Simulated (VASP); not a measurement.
# HfH2 (P-1) in VASP: single point with PBEsol

Aim: the single point of HfH2 with PBEsol.

Everything below comes from runs of VASP 6.6.1. Logs are shortened: lines on timing, memory, paths and dates and some standing lists are left out, and cuts for length are marked.

## Step 1: The cell of the first run

The typed cell holds 3 atoms: a = 3.365 Å, b = 3.379 Å, c = 3.307 Å, α = 118.66°, β = 113.13°, γ = 97.03°.

## Step 2: Single point, PBEsol (strained and its atoms moved)

Input file INCAR:

```
SYSTEM = HfH2
PREC = Accurate
ENCUT = 520
EDIFF = 1E-7
ISMEAR = 0
SIGMA = 0.1
LREAL = .FALSE.
LASPH = .TRUE.
NELM = 100
ALGO = Normal
ISIF = 2
LWAVE = .FALSE.
LCHARG = .FALSE.
GGA = PS
NBANDS = 13
```

Input file KPOINTS:

```
regular mesh
0
G
  12 14 14
  0 0 0
```

Input file POSCAR:

```
HfH2
1.0
   -1.6975765550      1.8653594750      2.2278917950
    1.7400090850     -1.8376671250      2.2396474350
    1.6710741950      1.8111647650     -2.2058064950
Hf H
1 2
Direct
    0.0000000000      0.0000000000      0.0000000000
    0.8086363160      0.2550911752      0.5052832268
    0.1913636840      0.7449088248      0.4947167732
```

Potentials or basis: VASP PAW PBE potentials, release 64 (Hf_pv, H).

The run is started by

```sh
> cat potpaw_PBE.64/Hf_pv/POTCAR potpaw_PBE.64/H/POTCAR > POTCAR
> mpirun -np 1 vasp_std > vasp.out
```

OUTCAR:

```text
SYSTEM = HfH2
   PREC = Accurate
   ENCUT = 520
   EDIFF = 1E-7
   ISMEAR = 0
   LREAL = .FALSE.
   LASPH = .TRUE.
   NELM = 100
   ISIF = 2
   GGA = PS

 ion  position               nearest neighbor table
   1  0.000  0.000  0.000-   2 1.88   3 1.88   3 2.06   2 2.06   2 2.12   3 2.12   2 2.33   3 2.33

   2  0.809  0.255  0.505-   1 1.88   1 2.06   1 2.12   1 2.33
   3  0.191  0.745  0.495-   1 1.88   1 2.06   1 2.12   1 2.33

  LATTYP: Found a triclinic cell.
 ALAT       =     3.3073235500
 B/A-ratio  =     1.5051655446
 C/A-ratio  =     2.1685603660
 COS(alpha) =     0.0055603139
 COS(beta)  =     0.6363394529
 COS(gamma) =     0.7375638191

  Lattice vectors:

 A1 = (  -1.6710741950,  -1.8111647650,   2.2058064950)
 A2 = (  -3.3845809200,  -3.6500218800,  -0.0559262400)
 A3 = (   1.7824416150,  -1.8099747750,   6.7071866650)

Analysis of symmetry for initial positions (statically):
=====================================================================
 Subroutine PRICEL returns:
 Original cell was already a primitive cell.

 Routine SETGRP: Setting up the symmetry group for a
 triclinic supercell.

 Subroutine GETGRP returns: Found  2 space group operations
 (whereof  2 operations were pure point group operations)
 out of a pool of  2 trial point group operations.

The static configuration has the point symmetry S_2 .

Analysis of symmetry for dynamics (positions and initial velocities):
=====================================================================
 Subroutine PRICEL returns:
 Original cell was already a primitive cell.

 Routine SETGRP: Setting up the symmetry group for a
 triclinic supercell.

 Subroutine GETGRP returns: Found  2 space group operations
 (whereof  2 operations were pure point group operations)
 out of a pool of  2 trial point group operations.

The dynamic configuration has the point symmetry S_2 .

 Subroutine INISYM returns: Found  2 space group operations
 (whereof  2 operations are pure point group operations),
 and found     1 'primitive' translations

----------------------------------------------------------------------------------------

                                     Primitive cell

  volume of cell :      28.0083

  direct lattice vectors                    reciprocal lattice vectors
    -1.697576555  1.865359475  2.227891795    -0.000101129  0.270660761  0.222160122
     1.740009085 -1.837667125  2.239647435     0.290974787  0.000769519  0.221068432
     1.671074195  1.811164765 -2.205806495     0.295336709  0.274152035 -0.004504448

  length of vectors
     3.365239067  3.379448581  3.307323550     0.350160502  0.365428749  0.402993052

  position of ions in fractional coordinates (direct lattice)
     0.000000000  0.000000000  0.000000000
     0.808636316  0.255091175  0.505283227
     0.191363684  0.744908825  0.494716773

  ion indices of the primitive-cell ions
   primitive index   ion index
                 1           1
                 2           2
                 3           3

----------------------------------------------------------------------------------------

 KPOINTS: regular mesh

Automatic generation of k-mesh.
 Grid dimensions read from file:
 generate k-points for:   12   14   14

 Generating k-lattice:

  Cartesian coordinates                     Fractional coordinates (reciprocal lattice)
    -0.000008427  0.022555063  0.018513343     0.083333333  0.000000000 -0.000000000
     0.020783913  0.000054966  0.015790602     0.000000000  0.071428571  0.000000000
     0.021095479  0.019582288 -0.000321746    -0.000000000  0.000000000  0.071428571

  Length of vectors
     0.029180042  0.026102053  0.028785218

  Shift w.r.t. Gamma in fractional coordinates (k-lattice)
     0.000000000  0.000000000  0.000000000

 Subroutine IBZKPT returns following result:
 ===========================================

 Found   1180 irreducible k-points:

 Following reciprocal coordinates:
            Coordinates               Weight
  0.000000  0.000000  0.000000      1.000000
  0.083333  0.000000  0.000000      2.000000
  0.166667  0.000000 -0.000000      2.000000
  0.250000  0.000000  0.000000      2.000000
  0.333333  0.000000  0.000000      2.000000
  0.416667  0.000000  0.000000      2.000000
[... 16 lines left out ...]
  0.250000  0.142857  0.000000      2.000000
  0.333333  0.142857  0.000000      2.000000
 [... further k-points ...]
   k-points           NKPTS =   1180   k-points in BZ     NKDIM =   1180   number of bands    NBANDS=     13
   number of dos      NEDOS =    301   number of ions     NIONS =      3
   total plane-waves  NPLWV =  21952
   dimension x,y,z NGX =    28 NGY =   28 NGZ =   28
   dimension x,y,z NGXF=    56 NGYF=   56 NGZF=   56
   ions per type =               1   2
   NGX,Y,Z   is equivalent  to a cutoff of  13.83, 13.77, 14.07 a.u.
   NGXF,Y,Z  is equivalent  to a cutoff of  27.66, 27.55, 28.15 a.u.
 SYSTEM =  HfH2
   PREC   = accura    normal or accurate (medium, high low for compatibility)
   ISTART =      0    job   : 0-new  1-cont  2-samecut
   ICHARG =      2    charge: 1-file 2-atom 10-const
   ISPIN  =      1    spin polarized calculation?
   LNONCOLLINEAR =      F non collinear calculations
   LSORBIT =      F    spin-orbit coupling
   LASPH  =      T    aspherical Exc in radial PAW
   ENCUT  =  520.0 eV  38.22 Ry    6.18 a.u.   6.26  6.28  6.15*2*pi/ulx,y,z
   NELM   =    100;   NELMIN=  2; NELMDL= -5     # of ELM steps
   EDIFF  = 0.1E-06   stopping-criterion for ELM
   LREAL  =      F    real-space projection
   EDIFFG = 0.1E-05   stopping-criterion for IOM
   NSW    =      0    number of steps for IOM
   IBRION =     -1    ionic relax: 0-MD 1-quasi-New 2-CG
   NFREE  =      0    steps in history (QN), initial steepest desc. (CG)
   ISIF   =      2    stress and relaxation
   ISYM   =      2    0-nonsym 1-usesym 2-fastsym
   POTIM  = 0.5000    time-step for ionic-motion
   TEBEG  =    0.0;   TEEND  =   0.0 temperature during run
   PSTRESS=    0.0 pullay stress
   NELECT =      12.0000    total number of electrons
   NUPDOWN=      -1.0000    fix difference up-down
   EMIN   =  10.00;   EMAX   =-10.00  energy-range for DOS
   EFERMI =   0.00;   METHOD = LEGACY
   ISMEAR =     0;   SIGMA  =   0.10  broadening in eV -4-tet -1-fermi 0-gaus
   EFERMI_NEDOS =   21; number of points for ismear=-14 and -15
   IALGO  =     38    algorithm
   IMIX   =      4    mixing-type and parameters
     AMIX     =   0.40;   BMIX     =  1.00
     AMIX_MAG =   1.60;   BMIX_MAG =  1.00
  volume/ion in A,a.u.               =       9.34        63.00
  Fermi-wavevector in a.u.,A,eV,Ry     =   1.234165  2.332233 20.723886  1.523163
  Thomas-Fermi vector in A             =   2.368866
   LORBIT       =      0    0 simple, 1 ext, 2 COOP (PROOUT), +10 PAW based schemes
   GGA     = PS    functional components
   LHFCALC =     F    Hartree Fock is set to
   AEXX    =    0.0000 exact exchange contribution
   IVDW    =     0    specifies the selected vdW correction
   LEPSILON=     F    determine dielectric tensor
   LRPA    =     F    only Hartree local field effects (RPA)
 non-spin polarized calculation
 Gauss-broadening in eV      SIGMA  =   0.10
  energy-cutoff  :      520.00
  volume of cell :       28.01
 maximum number of plane-waves:       768
 NGX is ok and might be reduce to    28
   NGX = 13   NGY = 13   NGZ = 13

 number of electron      12.0000001 magnetization

 Free energy of the ion-electron system (eV)
  ---------------------------------------------------
  ext. energy  EPLUGINS =         0.00000000
  ---------------------------------------------------
  free energy    TOTEN  =       -18.39113158 eV

  energy without entropy =      -18.38806772  energy(sigma->0) =      -18.38959965

 E-fermi :   4.7475     XC(G=0): -11.2354

 val. band max:        4.7418630488   @ k =  -0.0833   0.4286   0.1429
 cond. band min:       4.7519195420   @ k =   0.0000  -0.0714   0.0714
 fundamental gap:      0.0100564932
 Fermi energy:         4.7475134317

 k-point     1 :       0.0000    0.0000    0.0000
  band No.  band energies     occupation
      1     -26.3217      2.00000
      2     -26.2756      2.00000
      3     -26.2560      2.00000
      4      -6.1553      2.00000
      5       3.7288      2.00000
      6       3.9453      2.00000
      7       4.6763      1.68579
      8       4.7107      1.39759
      9       6.6221      0.00000
     10       7.9392      0.00000
     11      15.5438      0.00000
     12      16.2787      0.00000
     13      17.0769      0.00000

 k-point     2 :       0.0833    0.0000    0.0000
  band No.  band energies     occupation
      1     -26.3388      2.00000
      2     -26.2867      2.00000
      3     -26.2617      2.00000
      4      -6.0129      2.00000
      5       2.6299      2.00000
      6       4.4879      1.99976
      7       4.7331      1.16145
      8       5.4059      0.00000
      9       6.6307      0.00000
     10       7.8962      0.00000
     11      14.7877      0.00000
     12      16.8386      0.00000
     13      17.0803      0.00000

 k-point     3 :       0.1667    0.0000   -0.0000
  band No.  band energies     occupation
      1     -26.4049      2.00000
      2     -26.3029      2.00000
      3     -26.2711      2.00000
      4      -5.6167      2.00000
      5       1.5819      2.00000
      6       4.6409      1.86835
      7       4.8468      0.16027
      8       6.4773      0.00000
      9       6.7988      0.00000
     10       7.9404      0.00000
     11      13.7896      0.00000
     12      17.0335      0.00000
     13      17.4558      0.00000
[... 305 lines left out ...]
 k-point    23 :       0.2500    0.1429    0.0000
  band No.  band energies     occupation
      1     -26.5637      2.00000
      2     -26.4082      2.00000
      3     -26.2868      2.00000
      4      -4.2126      2.00000
      5      -0.0458      2.00000
      6       3.9775      2.00000
      7       5.5044      0.00000
      8       6.9137      0.00000
      9       8.6329      0.00000
     10       9.5934      0.00000
     11      12.3362      0.00000
     12      14.6554      0.00000
     13      16.9981      0.00000

 k-point    24 :       0.3333    0.1429    0.0000
  band No.  band energies     occupation
      1     -26.6321      2.00000
      2     -26.4241      2.00000
      3     -26.2944      2.00000
      4      -3.7353      2.00000
      5      -0.2228      2.00000
      6       3.7563      2.00000
      7       5.4829      0.00000
      8       7.3259      0.00000
      9       9.3611      0.00000
     10       9.8112      0.00000
     11      11.1059      0.00000
     12      14.4336      0.00000
     13      17.0835      0.00000

 [... further k-points ...]

------------------------ aborting loop because EDIFF is reached ----------------------------------------

  FORCE on cell =-STRESS in cart. coord.  units (eV):
  Direction    XX          YY          ZZ          XY          YZ          ZX
  --------------------------------------------------------------------------------------
  -------------------------------------------------------------------------------------
  Total        0.0028175     -3.0199070     -1.4468742      0.1160891     -0.0540328     -1.5001010
  in kB        0.1611731   -172.7499065    -82.7665836      6.6407258     -3.0908783    -85.8113531
  external PRESSURE =     -85.1184390 kB  Pullay stress =       0.0000000 kB

 VOLUME and BASIS-vectors are now :
 -----------------------------------------------------------------------------
  energy-cutoff  :      520.00
  volume of cell :       28.01
      direct lattice vectors                 reciprocal lattice vectors
    -1.697576555  1.865359475  2.227891795    -0.000101129  0.270660761  0.222160122
     1.740009085 -1.837667125  2.239647435     0.290974787  0.000769519  0.221068432
     1.671074195  1.811164765 -2.205806495     0.295336709  0.274152035 -0.004504448

 POSITION                                       TOTAL-FORCE (eV/Angst)
 -----------------------------------------------------------------------------------
      0.00000      0.00000      0.00000        -0.000000     -0.000000      0.000000
     -0.08450      1.95478      1.25831         0.912940     -0.094779     -0.955766
      1.79800     -0.11592      1.00342        -0.912940      0.094779      0.955766
 -----------------------------------------------------------------------------------
    total drift:                               -0.000000     -0.000000     -0.000000

  FREE ENERGIE OF THE ION-ELECTRON SYSTEM (eV)
  ---------------------------------------------------
  free  energy   TOTEN  =       -18.3911315777 eV

  energy  without entropy=      -18.3880677233  energy(sigma->0) =      -18.38959965
```

Run time: 5.3 min. Hardware: 1 thread of Intel Xeon Platinum 8559C (Emerald Rapids), shared host; peak memory 0.53 GiB.

What came out:

* Free energy: -18.3911 eV
* Pressure: -8.5 GPa
* Largest force: 1.325 eV/Å
* Band gap on the k mesh: zero (bands 6 and 7 overlap by 0.51 eV)

Forces in eV/Å, atoms in the order of the input:
```
Hf   0.000  0.000  0.000
H    0.913 -0.095 -0.956
H   -0.913  0.095  0.956
```

Stress tensor (GPa, compression positive):
```
  0.02   0.66  -8.58
  0.66 -17.27  -0.31
 -8.58  -0.31  -8.28
```

Levels at points of the mesh, in eV from the Fermi level:
| k point | band 3 | band 4 | band 5 | band 6 | band 7 | band 8 | band 9 | band 10 |
| --- | --- | --- | --- | --- | --- | --- | --- | --- |
| (0.00, 0.00, 0.00) | -31.00 | -10.90 | -1.02 | -0.80 | -0.07 | -0.04 | 1.87 | 3.19 |
| (0.50, 0.00, 0.00) | -31.03 | -8.73 | -4.51 | -0.46 | 0.24 | 3.21 | 3.64 | 4.47 |
| (0.00, 0.50, 0.00) | -31.06 | -7.85 | -5.10 | -1.18 | 0.95 | 3.94 | 4.32 | 4.37 |
| (0.50, 0.50, 0.00) | -31.12 | -6.45 | -5.57 | -3.75 | 3.50 | 4.21 | 4.67 | 6.04 |
| (0.00, 0.00, 0.50) | -31.15 | -6.30 | -5.50 | -3.81 | 3.30 | 4.10 | 4.78 | 5.99 |
| (0.50, 0.00, 0.50) | -31.08 | -7.46 | -5.30 | -0.98 | 0.80 | 3.99 | 4.48 | 4.99 |
| (0.00, 0.50, 0.50) | -31.04 | -8.21 | -5.09 | -0.13 | 0.09 | 2.96 | 4.43 | 5.00 |
| (0.50, 0.50, 0.50) | -31.20 | -7.43 | -4.24 | -3.47 | 4.08 | 4.25 | 4.42 | 4.67 |

Caveat: the cell differs from its parent crystal (strained and its atoms moved); the cell stands under tension; the PAW data sets were made with another functional, which shifts forces and pressure a little; spin-orbit coupling is left out, which moves the levels of the heavy elements.
